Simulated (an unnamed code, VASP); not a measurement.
## Two plane-wave programs on CuSn2

The input INCAR:

```
SYSTEM = CuSn2
PREC = Accurate ; ENCUT = 520
EDIFF = 1E-6 ; ISMEAR = 0
SIGMA = 0.1 ; LREAL = .FALSE.
LASPH = .TRUE. ; NELM = 100
ALGO = Normal ; ISIF = 2
LWAVE = .FALSE. ; LCHARG = .FALSE.
GGA = PE ; NBANDS = 26
```

KPOINTS

```
regular mesh
0
G
  8 8 8
  0 0 0
```

POSCAR

```
CuSn2
1.0
   -1.4461057874      1.4461057874      5.0143801243
    1.4461057874     -1.4461057874      5.0143801243
    1.4461057874      1.4461057874     -5.0143801243
Sn Cu
2 1
Direct
    0.3458227284      0.3458227284      0.0000000000
    0.6541772716      0.6541772716      0.0000000000
    0.0000000000      0.0000000000      0.0000000000
```

Input for the unnamed code:

```yaml
crystal:
  lattice:
    - [-1.4461057874, 1.4461057874, 5.0143801243]
    - [1.4461057874, -1.4461057874, 5.0143801243]
    - [1.4461057874, 1.4461057874, -5.0143801243]
  atoms:
    - { symbol: Sn, position: [0.3458227284, 0.3458227284, 0.0] }
    - { symbol: Sn, position: [0.6541772716, 0.6541772716, 0.0] }
    - { symbol: Cu, position: [0.0, 0.0, 0.0] }
basis:
  ecutwfc: 420
kpoints:
  mp_grid: { grid: [8, 8, 8] }
hamiltonian:
  xc: pbe
scf:
  occupations: { method: gaussian, width: 0.1 }
output:
  forces: true
  stress: true
  eigenvalues: true
```

Alike in both runs: task single point; functional PBE; k mesh 8 × 8 × 8; occupations gaussian, width 0.1 eV; no spin polarisation.

|  | VASP | unnamed code |
| --- | --- | --- |
| version | VASP 6.6.1 | unnamed code |
| potentials or method | VASP PAW PBE potentials, release 64 (Sn_d, Cu) | scalar-relativistic, plane waves, PAW |
| plane-wave cutoff (eV) | 520 | 420 |
| valence electrons in the cell | 39 | 47 |

VASP gave:

| Property | Result |
| --- | --- |
| gap on the k mesh at the Fermi level (eV) | none |
| rms of the force components (eV/Å) | 0.857 |

Problem. Estimate the unnamed code's values.

Solution. gap on the k mesh at the Fermi level (eV): none; rms of the force components (eV/Å): 0.866.

Atom by atom the forces differ by 0.009 eV/Å (rms over components). A gap of «none» marks a metal or a gap that the smearing closes. The functional is the same, so the differences come from potentials, cutoffs and numerics. The two sets of potentials don't hold the same shells in valence.

Caveats: the k mesh is coarse (spacing up to 0.38 Å⁻¹), so the values aren't converged; forces of over 1 eV/Å show positions far from the minimum, so gaps and moduli don't describe the material at rest.

Run times:

- unnamed code: 4.2 s of wall time on 1 thread of an Arm Neoverse V2, started by `dft run input.yaml --threads 1 --pin off --max-ram 2560MiB --backend cpu --events-out ev --progress --plain --runs-dir out`.

Each run was timed once on a shared host, so it is rough. A time includes anything else that the run computed. The unnamed code was a development build. These times show the scale of the cost.
